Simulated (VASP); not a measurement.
# FeAs (Westerveldite) with PBEsol + U: from relaxation to properties, part 4 of 9

How well does PBEsol + U reproduce what experiment finds for FeAs (Westerveldite)? The cell is relaxed first, and properties follow on it. The start is a cell from a database of measured crystal structures.

VASP 6.6.1; PBEsol, DFT+U (Fe d 3 eV), spin-polarised from a ferromagnetic start; plane waves and PAW (Fe, As).

Still holding for the runs below: The magnetic state follows from one typed start and may not be the lowest. Experiment finds antiferromagnetic order in this phase (below 69.6 K, arxiv:1012.5311), so this ferromagnetic run describes another state. The k-mesh is coarse for a metal.

So far, moment of the cell, from the last line of the log (μB): step 2 (full relaxation (PBEsol + U)) 10.5; step 3 (k-mesh 4×6×4) 10.1. The relaxed cell has a, b, c = 5.786, 3.377, 5.971 Å (conventional setting).

The database entry behind the starting cell differs from later determinations by our own check (old inner coordinates), so it need not match the best structure at ambient conditions.

## 4. Density, ELF and potential (PBEsol + U)

A single point on the relaxed cell gives a clean self-consistent state, with density, ELF and potential written out.

Contents of INCAR:

```
SYSTEM = FeAs
PREC = Accurate
ENCUT = 400
EDIFF = 1E-06
NELM = 100
ISMEAR = 0
SIGMA = 0.05
LREAL = .FALSE.
ALGO = Normal
GGA = PS
NBANDS = 45
ISPIN = 2
MAGMOM = 3 3 3 3 0 0 0 0
LDAU = .TRUE.
LDAUTYPE = 2
LDAUL = 2 -1
LDAUU = 3 0
LDAUJ = 0 0
LDAUPRINT = 1
LASPH = .TRUE.
LMAXMIX = 4
LORBIT = 11
LWAVE = .FALSE.
LCHARG = .TRUE.
ISIF = 2
LELF = .TRUE.
LVHAR = .TRUE.
```

Contents of POSCAR:

```
FeAs
1.0
    5.7857844362      0.0000000000      0.0000000000
    0.0000000000      3.3769213694      0.0000000000
    0.0000000000      0.0000000000      5.9710901298
Fe As
4 4
Direct
    0.9899898617      0.7500000000      0.1777621691
    0.0100101383      0.2500000000      0.8222378309
    0.5100101383      0.2500000000      0.6777621691
    0.4899898617      0.7500000000      0.3222378309
    0.8141077932      0.7500000000      0.5824691425
    0.1858922068      0.2500000000      0.4175308575
    0.6858922068      0.2500000000      0.0824691425
    0.3141077932      0.7500000000      0.9175308575
```

Contents of KPOINTS:

```
Automatic mesh
0
Gamma
4 6 4
0 0 0
```

The projector-augmented-wave data sets are Fe and As (PBE family, release 64).

Started as:

```
> mpirun -np 4 vasp_std
```

What it wrote:

```text
[banner, memory and clock lines left out]
running    4 mpi-ranks, on    1 nodes
 distrk:  each k-point on    4 cores,    1 groups
 distr:  one band on    1 cores,    4 groups

 POSCAR found type information on POSCAR FeAs
 POSCAR found :  2 types and       8 ions
 [... a notice as in an earlier step ...]

 LDA part: xc-table for (Slater+PW92), standard interpolation
|                                                                             |
|           W    W    AA    RRRRR   N    N  II  N    N   GGGG   !!!           |
|           W    W   A  A   R    R  NN   N  II  NN   N  G    G  !!!           |
|           W    W  A    A  R    R  N N  N  II  N N  N  G       !!!           |
|           W WW W  AAAAAA  RRRRR   N  N N  II  N  N N  G  GGG   !            |
|           WW  WW  A    A  R   R   N   NN  II  N   NN  G    G                |
|           W    W  A    A  R    R  N    N  II  N    N   GGGG   !!!           |
|                                                                             |
|     The number of bands has been changed from the values supplied in        |
|     The orbitals not found in the WAVECAR file will be initialized with     |
|     random numbers, which is usually adequate. For correlated               |
|     calculations, however, you should redo the groundstate calculation.     |
|     I found NBANDS = 45. Now, NBANDS = 48.                                  |
|                                                                             |

 POSCAR, INCAR and KPOINTS ok, starting setup
 FFT: planning ... GRIDC
 FFT: planning ... GRID_SOFT
 FFT: planning ... GRID
 WAVECAR not read
 entering main loop
       N       E                     dE             d eps       ncg     rms          rms(c)
DAV:   1     0.349487239662E+03    0.34949E+03   -0.17196E+04  6912   0.933E+02
DAV:   2    -0.183036662476E+02   -0.36779E+03   -0.34032E+03  7016   0.255E+02
DAV:   3    -0.510593131378E+02   -0.32756E+02   -0.30280E+02  8168   0.887E+01
DAV:   4    -0.520466665899E+02   -0.98735E+00   -0.97988E+00  8256   0.153E+01
DAV:   5    -0.520628471182E+02   -0.16181E-01   -0.16177E-01  7952   0.174E+00    0.271E+01
DAV:   6    -0.551852355290E+02   -0.31224E+01   -0.51379E+01  8512   0.954E+01    0.349E+01
DAV:   7    -0.469354682407E+02    0.82498E+01   -0.19557E+01  8264   0.631E+01    0.864E+00
DAV:   8    -0.473191307734E+02   -0.38366E+00   -0.19352E+00  9328   0.654E+00    0.540E+00
DAV:   9    -0.472990948925E+02    0.20036E-01   -0.33336E-01  8800   0.565E+00    0.182E+00
DAV:  10    -0.473266476950E+02   -0.27553E-01   -0.91861E-02  8896   0.183E+00    0.919E-01
DAV:  11    -0.473475486022E+02   -0.20901E-01   -0.53072E-02  8984   0.160E+00    0.541E-01
DAV:  12    -0.473545815210E+02   -0.70329E-02   -0.13199E-02  9368   0.693E-01    0.372E-01
DAV:  13    -0.473587495242E+02   -0.41680E-02   -0.11481E-02 10392   0.662E-01    0.189E-01
DAV:  14    -0.473595225960E+02   -0.77307E-03   -0.31173E-03  9336   0.342E-01    0.794E-02
DAV:  15    -0.473596807174E+02   -0.15812E-03   -0.25948E-04  7880   0.123E-01    0.508E-02
DAV:  16    -0.473597553381E+02   -0.74621E-04   -0.95155E-05 10296   0.551E-02    0.306E-02
DAV:  17    -0.473598180666E+02   -0.62728E-04   -0.16995E-04 10352   0.596E-02    0.220E-02
DAV:  18    -0.473598473349E+02   -0.29268E-04   -0.66642E-05  9272   0.357E-02    0.158E-02
DAV:  19    -0.473598765897E+02   -0.29255E-04   -0.92284E-05  8600   0.406E-02    0.129E-02
DAV:  20    -0.473598935592E+02   -0.16969E-04   -0.63107E-05  9184   0.354E-02    0.104E-02
DAV:  21    -0.473599055970E+02   -0.12038E-04   -0.55525E-05  8352   0.366E-02    0.886E-03
DAV:  22    -0.473599128277E+02   -0.72307E-05   -0.31537E-05  8976   0.292E-02    0.685E-03
DAV:  23    -0.473599176949E+02   -0.48672E-05   -0.26080E-05  8296   0.310E-02    0.472E-03
DAV:  24    -0.473599199427E+02   -0.22477E-05   -0.25474E-05  8680   0.280E-02    0.319E-03
DAV:  25    -0.473599210151E+02   -0.10724E-05   -0.56001E-06  5400   0.124E-02    0.180E-03
DAV:  26    -0.473599213326E+02   -0.31750E-06   -0.94488E-07  4080   0.532E-03
   1 F= -.47359921E+02 E0= -.47356339E+02  d E =-.716421E-02  mag=    10.0953
```

Wall time 2 min (4 MPI ranks of AMD EPYC 9R14 (Zen 4), shared host); peak memory 0.66 GiB.

From OUTCAR (step 4):

```text
  LATTYP: Found a simple orthorhombic cell.
 ALAT       =     3.3769213694
 B/A-ratio  =     1.7133311094
 C/A-ratio  =     1.7682052605

 Found     36 irreducible k-points:

   k-points           NKPTS =     36   k-points in BZ     NKDIM =     36   number of bands    NBANDS=     48

   ENCUT  =  400.0 eV  29.40 Ry    5.42 a.u.   9.44  5.51  9.74*2*pi/ulx,y,z

   NELECT =      52.0000    total number of electrons

atom =   1  type =  1  l = 2

 onsite density matrix

spin component  1

  0.8746 -0.0089  0.0000  0.0000  0.0000
 -0.0089  0.8993  0.0000 -0.0000 -0.0000
  0.0000  0.0000  0.9221  0.0139 -0.0032
  0.0000 -0.0000  0.0139  0.9042  0.0123
  0.0000 -0.0000 -0.0032  0.0123  0.9297

spin component  2

  0.5958 -0.1511 -0.0000  0.0000 -0.0000
 -0.1511  0.5542 -0.0000  0.0000  0.0000
 -0.0000 -0.0000  0.2238 -0.0097 -0.0616
  0.0000  0.0000 -0.0097  0.2429  0.0150
 -0.0000  0.0000 -0.0616  0.0150  0.2074

 occupancies and eigenvectors

  o =  0.1532  v =  0.0000  0.0000  0.0000  0.0000  0.0000  0.0000  0.0000 -0.6522  0.0555 -0.7560      0.0000  0.0000  0.0000  0.0000  0.0000  0.0000  0.0000  0.0000  0.0000  0.0000
  o =  0.2361  v =  0.0000  0.0000  0.0000  0.0000  0.0000  0.0000  0.0000  0.3219  0.9232 -0.2098      0.0000  0.0000  0.0000  0.0000  0.0000  0.0000  0.0000  0.0000  0.0000  0.0000
  o =  0.2848  v =  0.0000  0.0000  0.0000  0.0000  0.0000  0.0000  0.0000 -0.6864  0.3802  0.6200      0.0000  0.0000  0.0000  0.0000  0.0000  0.0000  0.0000  0.0000  0.0000  0.0000
  o =  0.4225  v =  0.0000  0.0000  0.0000  0.0000  0.0000  0.6571  0.7538  0.0000 -0.0000  0.0000      0.0000  0.0000  0.0000  0.0000  0.0000  0.0000  0.0000  0.0000  0.0000  0.0000
  o =  0.7276  v =  0.0000  0.0000  0.0000  0.0000  0.0000 -0.7538  0.6571  0.0000 -0.0000  0.0000      0.0000  0.0000  0.0000  0.0000  0.0000  0.0000  0.0000  0.0000  0.0000  0.0000
  o =  0.8717  v = -0.9514 -0.3079  0.0000  0.0000  0.0000  0.0000  0.0000  0.0000  0.0000  0.0000      0.0000  0.0000  0.0000  0.0000  0.0000  0.0000  0.0000  0.0000  0.0000  0.0000
  o =  0.8925  v =  0.0000 -0.0000 -0.4308  0.8451 -0.3166  0.0000  0.0000  0.0000  0.0000  0.0000      0.0000  0.0000  0.0000  0.0000  0.0000  0.0000  0.0000  0.0000  0.0000  0.0000
  o =  0.9022  v =  0.3079 -0.9514  0.0000  0.0000  0.0000  0.0000  0.0000  0.0000  0.0000  0.0000      0.0000  0.0000  0.0000  0.0000  0.0000  0.0000  0.0000  0.0000  0.0000  0.0000
  o =  0.9282  v =  0.0000 -0.0000 -0.8605 -0.2790  0.4262  0.0000  0.0000  0.0000  0.0000  0.0000      0.0000  0.0000  0.0000  0.0000  0.0000  0.0000  0.0000  0.0000  0.0000  0.0000
  o =  0.9353  v =  0.0000  0.0000  0.2718  0.4560  0.8475  0.0000  0.0000  0.0000  0.0000  0.0000      0.0000  0.0000  0.0000  0.0000  0.0000  0.0000  0.0000  0.0000  0.0000  0.0000

atom =   2  type =  1  l = 2

 onsite density matrix

spin component  1

  0.8746 -0.0089 -0.0000  0.0000 -0.0000
 -0.0089  0.8993  0.0000 -0.0000 -0.0000
 -0.0000  0.0000  0.9221  0.0139 -0.0032
  0.0000 -0.0000  0.0139  0.9042  0.0123
 -0.0000 -0.0000 -0.0032  0.0123  0.9297

spin component  2

  0.5958 -0.1511  0.0000  0.0000 -0.0000
 -0.1511  0.5542 -0.0000  0.0000  0.0000
  0.0000 -0.0000  0.2238 -0.0097 -0.0616
  0.0000  0.0000 -0.0097  0.2429  0.0150
 -0.0000  0.0000 -0.0616  0.0150  0.2074

 occupancies and eigenvectors

  o =  0.1532  v =  0.0000  0.0000  0.0000  0.0000  0.0000  0.0000 -0.0000 -0.6522  0.0555 -0.7560      0.0000  0.0000  0.0000  0.0000  0.0000  0.0000  0.0000  0.0000  0.0000  0.0000
  o =  0.2361  v =  0.0000  0.0000  0.0000  0.0000  0.0000  0.0000  0.0000  0.3219  0.9232 -0.2098      0.0000  0.0000  0.0000  0.0000  0.0000  0.0000  0.0000  0.0000  0.0000  0.0000
  o =  0.2848  v =  0.0000  0.0000  0.0000  0.0000  0.0000  0.0000 -0.0000 -0.6864  0.3802  0.6200      0.0000  0.0000  0.0000  0.0000  0.0000  0.0000  0.0000  0.0000  0.0000  0.0000
  o =  0.4225  v =  0.0000  0.0000  0.0000  0.0000  0.0000  0.6571  0.7538 -0.0000 -0.0000  0.0000      0.0000  0.0000  0.0000  0.0000  0.0000  0.0000  0.0000  0.0000  0.0000  0.0000
  o =  0.7276  v =  0.0000  0.0000  0.0000  0.0000  0.0000 -0.7538  0.6571 -0.0000 -0.0000  0.0000      0.0000  0.0000  0.0000  0.0000  0.0000  0.0000  0.0000  0.0000  0.0000  0.0000
  o =  0.8717  v = -0.9514 -0.3079 -0.0000  0.0000 -0.0000  0.0000  0.0000  0.0000  0.0000  0.0000      0.0000  0.0000  0.0000  0.0000  0.0000  0.0000  0.0000  0.0000  0.0000  0.0000
  o =  0.8925  v =  0.0000  0.0000 -0.4308  0.8451 -0.3166  0.0000  0.0000  0.0000  0.0000  0.0000      0.0000  0.0000  0.0000  0.0000  0.0000  0.0000  0.0000  0.0000  0.0000  0.0000
  o =  0.9022  v =  0.3079 -0.9514 -0.0000  0.0000 -0.0000  0.0000  0.0000  0.0000  0.0000  0.0000      0.0000  0.0000  0.0000  0.0000  0.0000  0.0000  0.0000  0.0000  0.0000  0.0000
  o =  0.9282  v =  0.0000 -0.0000  0.8605  0.2790 -0.4262  0.0000  0.0000  0.0000  0.0000  0.0000      0.0000  0.0000  0.0000  0.0000  0.0000  0.0000  0.0000  0.0000  0.0000  0.0000
  o =  0.9353  v =  0.0000 -0.0000  0.2718  0.4560  0.8475  0.0000  0.0000  0.0000  0.0000  0.0000      0.0000  0.0000  0.0000  0.0000  0.0000  0.0000  0.0000  0.0000  0.0000  0.0000

atom =   3  type =  1  l = 2

 onsite density matrix

spin component  1

  0.8746  0.0089 -0.0000  0.0000 -0.0000
  0.0089  0.8993 -0.0000  0.0000  0.0000
 -0.0000 -0.0000  0.9221 -0.0139 -0.0032
[...]
o =  0.2848  v =  0.0000  0.0000  0.0000  0.0000  0.0000  0.0000 -0.0000  0.6864  0.3802 -0.6200      0.0000  0.0000  0.0000  0.0000  0.0000  0.0000  0.0000  0.0000  0.0000  0.0000
  o =  0.4225  v =  0.0000  0.0000  0.0000  0.0000  0.0000 -0.6571  0.7538  0.0000  0.0000  0.0000      0.0000  0.0000  0.0000  0.0000  0.0000  0.0000  0.0000  0.0000  0.0000  0.0000
  o =  0.7276  v =  0.0000  0.0000  0.0000  0.0000  0.0000 -0.7538 -0.6571 -0.0000 -0.0000 -0.0000      0.0000  0.0000  0.0000  0.0000  0.0000  0.0000  0.0000  0.0000  0.0000  0.0000
  o =  0.8717  v = -0.9514  0.3079 -0.0000  0.0000 -0.0000  0.0000  0.0000  0.0000  0.0000  0.0000      0.0000  0.0000  0.0000  0.0000  0.0000  0.0000  0.0000  0.0000  0.0000  0.0000
  o =  0.8925  v =  0.0000  0.0000  0.4308  0.8451  0.3166  0.0000  0.0000  0.0000  0.0000  0.0000      0.0000  0.0000  0.0000  0.0000  0.0000  0.0000  0.0000  0.0000  0.0000  0.0000
  o =  0.9022  v = -0.3079 -0.9514  0.0000 -0.0000  0.0000  0.0000  0.0000  0.0000  0.0000  0.0000      0.0000  0.0000  0.0000  0.0000  0.0000  0.0000  0.0000  0.0000  0.0000  0.0000
  o =  0.9282  v =  0.0000  0.0000  0.8605 -0.2790 -0.4262  0.0000  0.0000  0.0000  0.0000  0.0000      0.0000  0.0000  0.0000  0.0000  0.0000  0.0000  0.0000  0.0000  0.0000  0.0000
  o =  0.9353  v =  0.0000  0.0000  0.2718 -0.4560  0.8475  0.0000  0.0000  0.0000  0.0000  0.0000      0.0000  0.0000  0.0000  0.0000  0.0000  0.0000  0.0000  0.0000  0.0000  0.0000

 E-fermi :   6.8562

 spin component 1
 k-point     1 :       0.0000    0.0000    0.0000
  band No.  band energies     occupation
    ...
     26       3.9594      1.00000
     27       4.1365      1.00000
     28       4.8027      1.00000
     29       5.3512      1.00000
     30       5.7167      1.00000
     31       8.5876      0.00000
     32       8.8190      0.00000
     33       8.9960      0.00000
     34       9.2000      0.00000
     35       9.2749      0.00000
    ...

 k-point     2 :       0.2500    0.0000    0.0000
  band No.  band energies     occupation
    ...
     25       3.9442      1.00000
     26       3.9476      1.00000
     27       3.9679      1.00000
     28       5.5955      1.00000
     29       5.9597      1.00000
     30       6.8638      0.41394
     31       7.1633      0.00000
     32       8.4847      0.00000
     33       8.6693      0.00000
     34       9.0365      0.00000
    ...

 k-point     3 :       0.5000    0.0000    0.0000
  band No.  band energies     occupation
    ...
     24       3.5062      1.00000
     25       3.9768      1.00000
     26       3.9768      1.00000
     27       5.0242      1.00000
     28       5.0242      1.00000
     29       7.2208      0.00000
     30       7.2208      0.00000
     31       7.2420      0.00000
     32       7.2420      0.00000
     33       8.5885      0.00000
    ...

 k-point     4 :       0.0000    0.1667    0.0000
  band No.  band energies     occupation
    ...
     27       4.3538      1.00000
     28       4.4172      1.00000
     29       5.5362      1.00000
     30       5.7497      1.00000
     31       6.6020      1.00000
     32       7.4253      0.00000
     33       8.0513      0.00000
     34       8.9854      0.00000
     35       9.0355      0.00000
     36       9.9491      0.00000
    ...

  Total       -0.0217192     -0.0349145     -0.0170526     -0.0000000      0.0000000      0.0000000
  in kB       -0.2982757     -0.4794895     -0.2341884     -0.0000000      0.0000000      0.0000000
  external PRESSURE =      -0.3373179 kB  Pullay stress =       0.0000000 kB

  energy-cutoff  :      400.00
  volume of cell :      116.66
      direct lattice vectors                 reciprocal lattice vectors
     5.785784436  0.000000000  0.000000000     0.172837411  0.000000000  0.000000000
     0.000000000  3.376921369  0.000000000     0.000000000  0.296127712  0.000000000
     0.000000000  0.000000000  5.971090130     0.000000000  0.000000000  0.167473607

 POSITION                                       TOTAL-FORCE (eV/Angst)
 -----------------------------------------------------------------------------------
      5.72787      2.53269      1.06143        -0.004468      0.000000      0.003528
      0.05792      0.84423      4.90966         0.004468     -0.000000     -0.003528
      2.95081      0.84423      4.04698         0.004468      0.000000      0.003528
      2.83498      2.53269      1.92411        -0.004468      0.000000     -0.003528
      4.71025      2.53269      3.47798         0.000388     -0.000000     -0.006672
      1.07553      0.84423      2.49311        -0.000388     -0.000000      0.006672
      3.96842      0.84423      0.49243        -0.000388     -0.000000     -0.006672
      1.81736      2.53269      5.47866         0.000388     -0.000000      0.006672
 -----------------------------------------------------------------------------------
    total drift:                               -0.000000      0.000000      0.000000

  FREE ENERGIE OF THE ION-ELECTRON SYSTEM (eV)
  ---------------------------------------------------
  free  energy   TOTEN  =       -47.3599213326 eV

  energy  without entropy=      -47.3527571189  energy(sigma->0) =      -47.35633923

 total charge
# of ion       s       p       d       tot
------------------------------------------
    1        0.385   0.471   6.326   7.182
    2        0.385   0.471   6.326   7.182
    3        0.385   0.471   6.326   7.182
    4        0.385   0.471   6.326   7.182
    5        1.248   1.480   0.074   2.801
    6        1.248   1.480   0.074   2.801
    7        1.248   1.480   0.074   2.801
    8        1.248   1.480   0.074   2.801
--------------------------------------------------
tot          6.530   7.803  25.599  39.933

 magnetization (x)
# of ion       s       p       d       tot
------------------------------------------
    1        0.018   0.005   2.705   2.728
    2        0.018   0.005   2.705   2.728
    3        0.018   0.005   2.705   2.728
    4        0.018   0.005   2.705   2.728
    5        0.025  -0.127  -0.004  -0.107
    6        0.025  -0.127  -0.004  -0.107
    7        0.025  -0.127  -0.004  -0.107
    8        0.025  -0.127  -0.004  -0.107
--------------------------------------------------
tot          0.175  -0.492  10.802  10.485

[... 4 parts as in an earlier step ...]

[... 10 further parts left out ...]
```

With spin, VASP writes an ELF for each channel.

This step gave:

```yaml
scf_cycles: 26
bands: 48
pressure: -0.03373 GPa
moment_of_the_cell_from_the_last_line_of_the_log: 10.10 μB
```

Valence electrons inside each PAW sphere by angular momentum. Sphere charges, by row:

```tsv
atom	s (e)	p (e)	d (e)	tot (e)
Fe1	0.385	0.471	6.326	7.182
Fe2	0.385	0.471	6.326	7.182
Fe3	0.385	0.471	6.326	7.182
Fe4	0.385	0.471	6.326	7.182
As5	1.248	1.48	0.074	2.801
As6	1.248	1.48	0.074	2.801
As7	1.248	1.48	0.074	2.801
As8	1.248	1.48	0.074	2.801
```

Spin density in the ac plane at fractional y = 0.250, with atoms of Fe and As within 0.2 Å of it.

Ten even steps from '0' (0.0 e/Å³) to '9' (3.6 e/Å³), each cell a mean:
```
1000000000000000
6300000000000013
9510000000000016
6310000342000014
1100001695100001
0000001585100000
0000000231000000
0000000000000000
0000000000000000
0000000000000000
0000000000000000
0000000000000000
0000000000000000
0000000000000000
0000000000000000
0000000000000000
```
Columns run along a (5.8 Å), rows up along c (6.0 Å). Atoms in or near the plane, at fractional coordinates: Fe at (0.01, 0.82), Fe at (0.51, 0.68), As at (0.19, 0.42), As at (0.69, 0.08).

Valence density in the ac plane at fractional y = 0.250, with atoms of Fe and As within 0.2 Å of it. It is the smooth field of the valence electrons, not physical close to the nuclei.

Ten steps, logarithmic in the rise over the least value, from '0' (-0.1 e/Å³) to '9' (7.5 e/Å³), each cell a mean:
```
5433333344554445
8753333334444457
9863333444433469
9753335776433358
6543336898533345
4444346898533333
3444444676433333
4444544443333333
4432454333322223
4431444333322223
4444443333333233
3444433333443333
3333333344444433
3333222344434443
3332222344204443
3333223344444443
```
Columns run along a (5.8 Å), rows up along c (6.0 Å). Atoms in or near the plane, at fractional coordinates: Fe at (0.01, 0.82), Fe at (0.51, 0.68), As at (0.19, 0.42), As at (0.69, 0.08).

ELF of up spins in the ac plane at fractional y = 0.250, with atoms of Fe and As within 0.2 Å of it. It is the smooth field of the valence electrons, not physical close to the nuclei.

Ten even steps from '0' (0.00) to '9' (0.81), each cell a mean:
```
2222222258999632
0022222234675320
0012222222233210
0022222101222220
1222221000122222
2345421000222222
4789842111222222
6999984222221113
8987996322111013
8987896321110014
7999984222332113
5798752236775322
2455321369998742
2221101489989852
2111001489878963
2221111379989952
```
Columns run along a (5.8 Å), rows up along c (6.0 Å). Atoms in or near the plane, at fractional coordinates: Fe at (0.01, 0.82), Fe at (0.51, 0.68), As at (0.19, 0.42), As at (0.69, 0.08).

In this run the pressure is -0.03 GPa, small enough to go on.

(Part 4 of 9 ends here.)

[Lines on the potential files, build, host, timing and source positions are cut from VASP's logs without a mark.]

[Logs are printed without paths, hosts, clocks, repeated set-up lines and the standing remarks that a program may print on its own settings, such as how far it seeks lower states.]

[Hosts, paths, dates, database ids (printed as entryN), source tags and the programs' standing remarks are cut or masked in the printed files.]

[A measured line is paired with the nearest computed mode of its activity, which favours agreement.]

[In band tables of VASP the shares of atoms and orbitals are scaled to a sum of 1 inside the atoms' spheres.]
